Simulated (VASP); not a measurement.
# In2Au (Fm-3m) in VASP: notebook

Runs on In2Au. Level: r2SCAN. Tasks: single point.

Everything below comes from runs of VASP 6.6.1. Logs are shortened: lines on timing, memory, paths and dates and some standing lists are left out, and cuts for length are marked.

## 1. The cell of the first run

It takes space group Fm-3m (No. 225, cubic). Conventional cell: a = 6.502 Å, b = 6.502 Å, c = 6.502 Å, α = 90.00°, β = 90.00°, γ = 90.00°. Within 3.7 Å of In (site symmetry -43m) lie 4 Au at 2.82 Å and 6 In at 3.25 Å. Au (site symmetry m-3m) has 8 In at 2.82 Å within 3.7 Å.

## 2. Single point, r2SCAN

File POSCAR:

```
In2Au
1.0
    0.0000000000      3.2510000000      3.2510000000
    3.2510000000      0.0000000000      3.2510000000
    3.2510000000      3.2510000000      0.0000000000
In Au
2 1
Direct
    0.2500000000      0.2500000000      0.2500000000
    0.7500000000      0.7500000000      0.7500000000
    0.0000000000      0.0000000000      0.0000000000
```

File INCAR.step1:

```
PREC = Accurate ; ENCUT = 520
ISMEAR = -1 ; SIGMA = 0.1
LREAL = False ; LASPH = True
NELM = 80 ; NBANDS = 26
GGA = PE ; ALGO = Normal
EDIFF = 1E-4 ; LWAVE = True
LCHARG = False
```

File INCAR.step2:

```
PREC = Accurate ; ENCUT = 520
EDIFF = 1E-7 ; ISMEAR = -1
SIGMA = 0.1 ; LREAL = False
LASPH = True ; NELM = 80
ALGO = Normal ; ISIF = 2
LWAVE = False ; LCHARG = True
METAGGA = R2SCAN ; LMIXTAU = True
LELF = True ; LVHAR = True
NBANDS = 26 ; ISTART = 1
```

File KPOINTS:

```
regular mesh
0
Gamma
  8 8 8
```

Potentials or basis: VASP PAW PBE potentials, release 64 (In_d, Au).

Launch:

```sh
$ cat potpaw_PBE.64/In_d/POTCAR potpaw_PBE.64/Au/POTCAR > POTCAR
$ cp INCAR.step1 INCAR
$ mpirun -np 1 vasp_std > vasp.out
$ cp INCAR.step2 INCAR
$ mpirun -np 1 vasp_std > vasp.out
```

OUTCAR:

```text
PREC = Accurate
   ENCUT = 520
   EDIFF = 1E-7
   ISMEAR = -1
   LREAL = False
   LASPH = True
   NELM = 80
   ISIF = 2
   METAGGA = R2SCAN
   ISTART = 1

 ion  position               nearest neighbor table
   1  0.250  0.250  0.250-   3 2.82   3 2.82   3 2.82   3 2.82   2 3.25   2 3.25   2 3.25   2 3.25
                             2 3.25   2 3.25
   2  0.750  0.750  0.750-   3 2.82   3 2.82   3 2.82   3 2.82   1 3.25   1 3.25   1 3.25   1 3.25
                             1 3.25   1 3.25
   3  0.000  0.000  0.000-   2 2.82   2 2.82   2 2.82   1 2.82   2 2.82   1 2.82   1 2.82   1 2.82

  LATTYP: Found a face centered cubic cell.
 ALAT       =     6.5020000000

  Lattice vectors:

 A1 = (   0.0000000000,   3.2510000000,   3.2510000000)
 A2 = (   3.2510000000,   0.0000000000,   3.2510000000)
 A3 = (   3.2510000000,   3.2510000000,   0.0000000000)

Analysis of symmetry for initial positions (statically):
=====================================================================
 Subroutine PRICEL returns:
 Original cell was already a primitive cell.

 Routine SETGRP: Setting up the symmetry group for a
 face centered cubic supercell.

 Subroutine GETGRP returns: Found 48 space group operations
 (whereof 48 operations were pure point group operations)
 out of a pool of 48 trial point group operations.

The static configuration has the point symmetry O_h .

Analysis of symmetry for dynamics (positions and initial velocities):
=====================================================================
 Subroutine PRICEL returns:
 Original cell was already a primitive cell.

 Routine SETGRP: Setting up the symmetry group for a
 face centered cubic supercell.

 Subroutine GETGRP returns: Found 48 space group operations
 (whereof 48 operations were pure point group operations)
 out of a pool of 48 trial point group operations.

The dynamic configuration has the point symmetry O_h .

 Subroutine INISYM returns: Found 48 space group operations
 (whereof 48 operations are pure point group operations),
 and found     1 'primitive' translations

----------------------------------------------------------------------------------------

                                     Primitive cell

  volume of cell :      68.7196

  direct lattice vectors                    reciprocal lattice vectors
     0.000000000  3.251000000  3.251000000    -0.153798831  0.153798831  0.153798831
     3.251000000  0.000000000  3.251000000     0.153798831 -0.153798831  0.153798831
     3.251000000  3.251000000  0.000000000     0.153798831  0.153798831 -0.153798831

  length of vectors
     4.597608291  4.597608291  4.597608291     0.266387390  0.266387390  0.266387390

  position of ions in fractional coordinates (direct lattice)
     0.250000000  0.250000000  0.250000000
     0.750000000  0.750000000  0.750000000
     0.000000000  0.000000000  0.000000000

  ion indices of the primitive-cell ions
   primitive index   ion index
                 1           1
                 2           2
                 3           3

----------------------------------------------------------------------------------------

 KPOINTS: regular mesh

Automatic generation of k-mesh.
 Grid dimensions read from file:
 generate k-points for:    8    8    8

 Generating k-lattice:

  Cartesian coordinates                     Fractional coordinates (reciprocal lattice)
    -0.019224854  0.019224854  0.019224854     0.125000000  0.000000000  0.000000000
     0.019224854 -0.019224854  0.019224854     0.000000000  0.125000000  0.000000000
     0.019224854  0.019224854 -0.019224854     0.000000000  0.000000000  0.125000000

  Length of vectors
     0.033298424  0.033298424  0.033298424

  Shift w.r.t. Gamma in fractional coordinates (k-lattice)
     0.000000000  0.000000000  0.000000000

 Subroutine IBZKPT returns following result:
 ===========================================

 Found     29 irreducible k-points:

 Following reciprocal coordinates:
            Coordinates               Weight
  0.000000  0.000000  0.000000      1.000000
  0.125000  0.000000  0.000000      8.000000
  0.250000  0.000000  0.000000      8.000000
  0.375000  0.000000  0.000000      8.000000
  0.500000  0.000000  0.000000      4.000000
  0.125000  0.125000  0.000000      6.000000
[... 16 lines left out ...]
  0.500000  0.250000  0.125000     48.000000
 -0.375000  0.250000  0.125000     24.000000
 [... further k-points ...]
   k-points           NKPTS =     29   k-points in BZ     NKDIM =     29   number of bands    NBANDS=     26
   number of dos      NEDOS =    301   number of ions     NIONS =      3
   total plane-waves  NPLWV =  46656
   dimension x,y,z NGX =    36 NGY =   36 NGZ =   36
   dimension x,y,z NGXF=    72 NGYF=   72 NGZF=   72
   ions per type =               2   1
   NGX,Y,Z   is equivalent  to a cutoff of  13.02, 13.02, 13.02 a.u.
   NGXF,Y,Z  is equivalent  to a cutoff of  26.03, 26.03, 26.03 a.u.
 SYSTEM =  unknown system
   PREC   = accura    normal or accurate (medium, high low for compatibility)
   ISTART =      1    job   : 0-new  1-cont  2-samecut
   ICHARG =      0    charge: 1-file 2-atom 10-const
   ISPIN  =      1    spin polarized calculation?
   LNONCOLLINEAR =      F non collinear calculations
   LSORBIT =      F    spin-orbit coupling
   LASPH  =      T    aspherical Exc in radial PAW
   ENCUT  =  520.0 eV  38.22 Ry    6.18 a.u.   8.55  8.55  8.55*2*pi/ulx,y,z
   NELM   =     80;   NELMIN=  2; NELMDL=  0     # of ELM steps
   EDIFF  = 0.1E-06   stopping-criterion for ELM
   LREAL  =      F    real-space projection
   EDIFFG = 0.1E-05   stopping-criterion for IOM
   NSW    =      0    number of steps for IOM
   IBRION =     -1    ionic relax: 0-MD 1-quasi-New 2-CG
   NFREE  =      0    steps in history (QN), initial steepest desc. (CG)
   ISIF   =      2    stress and relaxation
   ISYM   =      2    0-nonsym 1-usesym 2-fastsym
   POTIM  = 0.5000    time-step for ionic-motion
   TEBEG  =    0.0;   TEEND  =   0.0 temperature during run
   PSTRESS=    0.0 pullay stress
   NELECT =      37.0000    total number of electrons
   NUPDOWN=      -1.0000    fix difference up-down
   EMIN   =  10.00;   EMAX   =-10.00  energy-range for DOS
   EFERMI =   0.00;   METHOD = LEGACY
   ISMEAR =    -1;   SIGMA  =   0.10  broadening in eV -4-tet -1-fermi 0-gaus
   EFERMI_NEDOS =   21; number of points for ismear=-14 and -15
   IALGO  =     38    algorithm
   IMIX   =      4    mixing-type and parameters
     AMIX     =   0.40;   BMIX     =  1.00
     AMIX_MAG =   1.60;   BMIX_MAG =  1.00
  volume/ion in A,a.u.               =      22.91       154.58
  Fermi-wavevector in a.u.,A,eV,Ry     =   1.331829  2.516792 24.133582  1.773768
  Thomas-Fermi vector in A             =   2.460810
   LORBIT       =      0    0 simple, 1 ext, 2 COOP (PROOUT), +10 PAW based schemes
   METAGGA = R2SCAN    functional components
   LHFCALC =     F    Hartree Fock is set to
   AEXX    =    0.0000 exact exchange contribution
   IVDW    =     0    specifies the selected vdW correction
   LEPSILON=     F    determine dielectric tensor
   LRPA    =     F    only Hartree local field effects (RPA)
 non-spin polarized calculation
  energy-cutoff  :      520.00
  volume of cell :       68.72
 maximum number of plane-waves:      1868
 NGX is ok and might be reduce to    36
   NGX = 17   NGY = 17   NGZ = 17

 number of electron      36.9999987 magnetization

 Free energy of the ion-electron system (eV)
  ---------------------------------------------------
  ext. energy  EPLUGINS =         0.00000000
  ---------------------------------------------------
  free energy    TOTEN  =       -96.68076900 eV

  energy without entropy =      -96.65493408  energy(sigma->0) =      -96.66785154

 E-fermi :   8.1420     XC(G=0): -11.6161

 val. band max:        8.1378839367   @ k =   0.2500   0.2500   0.0000
 cond. band min:       8.2721304592   @ k =   0.3750   0.1250   0.0000
 fundamental gap:      0.1342465225
 Fermi energy:         8.1419974657

 k-point     1 :       0.0000    0.0000    0.0000
  band No.  band energies     occupation
      1      -7.4607      2.00000
      2      -7.4607      2.00000
      3      -7.2988      2.00000
      4      -7.2988      2.00000
      5      -7.2988      2.00000
      6      -7.0071      2.00000
[... 18 lines left out ...]
     25      14.0255      0.00000
     26      14.0255      0.00000

 k-point     2 :       0.1250    0.0000    0.0000
  band No.  band energies     occupation
      1      -7.4362      2.00000
      2      -7.4362      2.00000
      3      -7.2990      2.00000
      4      -7.2872      2.00000
      5      -7.2872      2.00000
      6      -7.0172      2.00000
[... 18 lines left out ...]
     25      14.1200      0.00000
     26      14.1200      0.00000

 k-point     3 :       0.2500    0.0000    0.0000
  band No.  band energies     occupation
      1      -7.3664      2.00000
      2      -7.3664      2.00000
      3      -7.2881      2.00000
      4      -7.2541      2.00000
      5      -7.2541      2.00000
      6      -7.0466      2.00000
[... 18 lines left out ...]
     25      15.0845      0.00000
     26      15.0845      0.00000

 k-point     4 :       0.3750    0.0000    0.0000
  band No.  band energies     occupation
      1      -7.2627      2.00000
      2      -7.2627      2.00000
      3      -7.2531      2.00000
      4      -7.2049      2.00000
      5      -7.2049      2.00000
      6      -7.0923      2.00000
[... 18 lines left out ...]
     25      16.5433      0.00000
     26      16.5433      0.00000
[... 496 lines left out ...]
      1      -7.3963      2.00000
      2      -7.3221      2.00000
      3      -7.2479      2.00000
      4      -7.2260      2.00000
      5      -7.2023      2.00000
      6      -7.0944      2.00000
[... 18 lines left out ...]
     25      15.7674      0.00000
     26      18.0783      0.00000

 k-point    23 :       0.5000    0.2500    0.1250
  band No.  band energies     occupation
      1      -7.3406      2.00000
      2      -7.2966      2.00000
      3      -7.1888      2.00000
      4      -7.1620      2.00000
      5      -7.1588      2.00000
      6      -7.1433      2.00000
[... 18 lines left out ...]
     25      16.8931      0.00000
     26      17.9501      0.00000

 k-point    24 :      -0.3750    0.2500    0.1250
  band No.  band energies     occupation
      1      -7.2698      2.00000
      2      -7.2591      2.00000
      3      -7.2501      2.00000
      4      -7.2062      2.00000
      5      -7.1499      2.00000
      6      -7.1335      2.00000
[... 18 lines left out ...]
     25      15.8100      0.00000
     26      18.3578      0.00000

 [... further k-points ...]
[... 5 lines left out ...]
  --------------------------------------------------------------------------------------
  -------------------------------------------------------------------------------------
  Total        1.1045222      1.1045222      1.1045222      0.0000000      0.0000000     -0.0000000
  in kB       25.7515949     25.7515949     25.7515949      0.0000000      0.0000000     -0.0000000
  external PRESSURE =      25.7515949 kB  Pullay stress =       0.0000000 kB

 VOLUME and BASIS-vectors are now :
 -----------------------------------------------------------------------------
  energy-cutoff  :      520.00
  volume of cell :       68.72
      direct lattice vectors                 reciprocal lattice vectors
     0.000000000  3.251000000  3.251000000    -0.153798831  0.153798831  0.153798831
     3.251000000  0.000000000  3.251000000     0.153798831 -0.153798831  0.153798831
     3.251000000  3.251000000  0.000000000     0.153798831  0.153798831 -0.153798831

 POSITION                                       TOTAL-FORCE (eV/Angst)
 -----------------------------------------------------------------------------------
      1.62550      1.62550      1.62550        -0.000000     -0.000000      0.000000
      4.87650      4.87650      4.87650         0.000000      0.000000     -0.000000
      0.00000      0.00000      0.00000         0.000000     -0.000000      0.000000
 -----------------------------------------------------------------------------------
    total drift:                                0.000000      0.000000      0.000000

  FREE ENERGIE OF THE ION-ELECTRON SYSTEM (eV)
  ---------------------------------------------------
  free  energy   TOTEN  =       -96.6807689994 eV

  energy  without entropy=      -96.6549340817  energy(sigma->0) =      -96.66785154
```

It took 2.2 min on 1 thread of Intel Xeon Platinum 8375C at 2.90GHz (Ice Lake), shared host; peak memory 0.24 GiB.

Results:

```yaml
Free_energy: -96.6808 eV
Pressure: 2.6 GPa
Band_gap_on_the_k_mesh: zero (an odd number of electrons rules out a gap without spin polarisation)
```

Caveat: the PAW data sets were made with another functional, which shifts forces and pressure a little; spin-orbit coupling is left out, which moves the levels of the heavy elements.

## 3. Single point, r2SCAN

POSCAR is that of step 2.

File INCAR.step1:

```
PREC     = Accurate       # precision mode
ENCUT    = 520            # plane-wave cutoff, eV
ISMEAR   = -1             # smearing method
SIGMA    = 0.05           # smearing width, eV
LREAL    = F              # projectors in reciprocal space
LASPH    = T              # aspherical terms in the spheres
NELM     = 80             # most SCF steps
NBANDS   = 26             # bands
GGA      = PE             # functional
ALGO     = Normal         # electronic algorithm
EDIFF    = 1E-4           # SCF threshold, eV
LWAVE    = T              # write WAVECAR
LCHARG   = F              # write CHGCAR
```

File INCAR.step2:

```
PREC     = Accurate       # precision mode
ENCUT    = 520            # plane-wave cutoff, eV
EDIFF    = 1E-6           # SCF threshold, eV
ISMEAR   = -1             # smearing method
SIGMA    = 0.05           # smearing width, eV
LREAL    = F              # projectors in reciprocal space
LASPH    = T              # aspherical terms in the spheres
NELM     = 80             # most SCF steps
ALGO     = Normal         # electronic algorithm
ISIF     = 2              # what is computed and relaxed
LWAVE    = F              # write WAVECAR
LCHARG   = T              # write CHGCAR
METAGGA  = R2SCAN         # meta-GGA
LMIXTAU  = T            
LELF     = T              # ELF
LVHAR    = T            
NBANDS   = 26             # bands
ISTART   = 1
```

File KPOINTS:

```
Automatic mesh
0
Gamma
  8 8 8
```

Potentials or basis: VASP PAW PBE potentials, release 64 (In_d, Au).

Launch:

```sh
$ cat potpaw_PBE.64/In_d/POTCAR potpaw_PBE.64/Au/POTCAR > POTCAR
$ cp INCAR.step1 INCAR
$ mpirun -np 1 vasp_std > vasp.out
$ cp INCAR.step2 INCAR
$ mpirun -np 1 vasp_std > vasp.out
```

Wall time 2.8 min (1 thread of Intel Xeon Platinum 8375C at 2.90GHz (Ice Lake), shared host); peak memory 0.24 GiB.

It converged, with:

```yaml
Free_energy: -96.6718 eV
Pressure: 2.8 GPa
Band_gap_on_the_k_mesh: zero (an odd number of electrons rules out a gap without spin polarisation)
```

Levels at points of the mesh, in eV from the Fermi level:
```tsv
k point	band 17	band 18	band 19	band 20	band 21	band 22
(0.00, 0.00, 0.00)	0.57	3.17	3.17	3.17	3.77	3.77
(0.50, 0.00, 0.00)	-5.05	0.77	0.77	1.91	3.02	3.76
(0.50, 0.50, 0.00)	-4.62	-2.10	-2.10	-0.21	2.51	9.51
```

Caveat: the PAW data sets were made with another functional, which shifts forces and pressure a little; spin-orbit coupling is left out, which moves the levels of the heavy elements.

## 4. Single point, r2SCAN

POSCAR is that of step 3.

File INCAR.step1:

```
ALGO = Normal
EDIFF = 1E-4
ENCUT = 520
GGA = PE
ISMEAR = -1
LASPH = True
LCHARG = False
LREAL = False
LWAVE = True
NBANDS = 26
NELM = 100
PREC = Accurate
SIGMA = 0.025
```

File INCAR.step2:

```
ALGO = Normal
EDIFF = 1E-6
ENCUT = 520
ISIF = 2
ISMEAR = -1
ISTART = 1
LASPH = True
LCHARG = False
LMIXTAU = True
LREAL = False
LWAVE = False
METAGGA = R2SCAN
NBANDS = 26
NELM = 100
PREC = Accurate
SIGMA = 0.025
```

File KPOINTS:

```
k-points
0
Gamma
  8 8 8
```

Launch:

```sh
$ cat potpaw_PBE.64/In_d/POTCAR potpaw_PBE.64/Au/POTCAR > POTCAR
$ cp INCAR.step1 INCAR
$ mpirun -np 1 vasp_std > vasp.out
$ cp INCAR.step2 INCAR
$ mpirun -np 1 vasp_std > vasp.out
```

It took 2.7 min on 1 thread of Intel Xeon Platinum 8375C at 2.90GHz (Ice Lake), shared host; peak memory 0.24 GiB.

Results (log left out):

```
Free energy            : -96.6701 eV
Pressure               : 2.9 GPa
Band gap on the k mesh : zero (an odd number of electrons rules out a gap without spin polarisation)
```

Levels at points of the mesh, in eV from the Fermi level:
| k point | band 16 | band 17 | band 18 | band 19 | band 20 | band 21 | band 22 | band 23 |
| --- | --- | --- | --- | --- | --- | --- | --- | --- |
| (0.00, 0.00, 0.00) | -5.19 | 0.55 | 3.16 | 3.16 | 3.16 | 3.76 | 3.76 | 3.76 |
| (0.50, 0.00, 0.00) | -5.19 | -5.06 | 0.76 | 0.76 | 1.90 | 3.01 | 3.74 | 3.74 |
| (0.50, 0.50, 0.00) | -5.21 | -4.63 | -2.11 | -2.11 | -0.22 | 2.49 | 9.50 | 9.50 |

Caveat: the PAW data sets were made with another functional, which shifts forces and pressure a little; spin-orbit coupling is left out, which moves the levels of the heavy elements.

## 5. Overview

```tsv
smearing	gap on the mesh (eV)	pressure (GPa)
fermi-dirac 0.1 eV	none	2.6
fermi-dirac 0.05 eV	none	2.8
fermi-dirac 0.025 eV	none	2.9
```

Alike in all rows: task single point; level r2SCAN; potentials or basis VASP PAW PBE potentials, release 64 (In_d, Au); no spin polarisation; cell as given; k mesh 8 × 8 × 8; cutoff (eV) 520.

Caveats: the PAW data sets were made with another functional, which shifts forces and pressure a little; spin-orbit coupling is left out, which moves the levels of the heavy elements.

Total energies depend on the potentials used, so only differences within one code and one set of settings carry meaning.
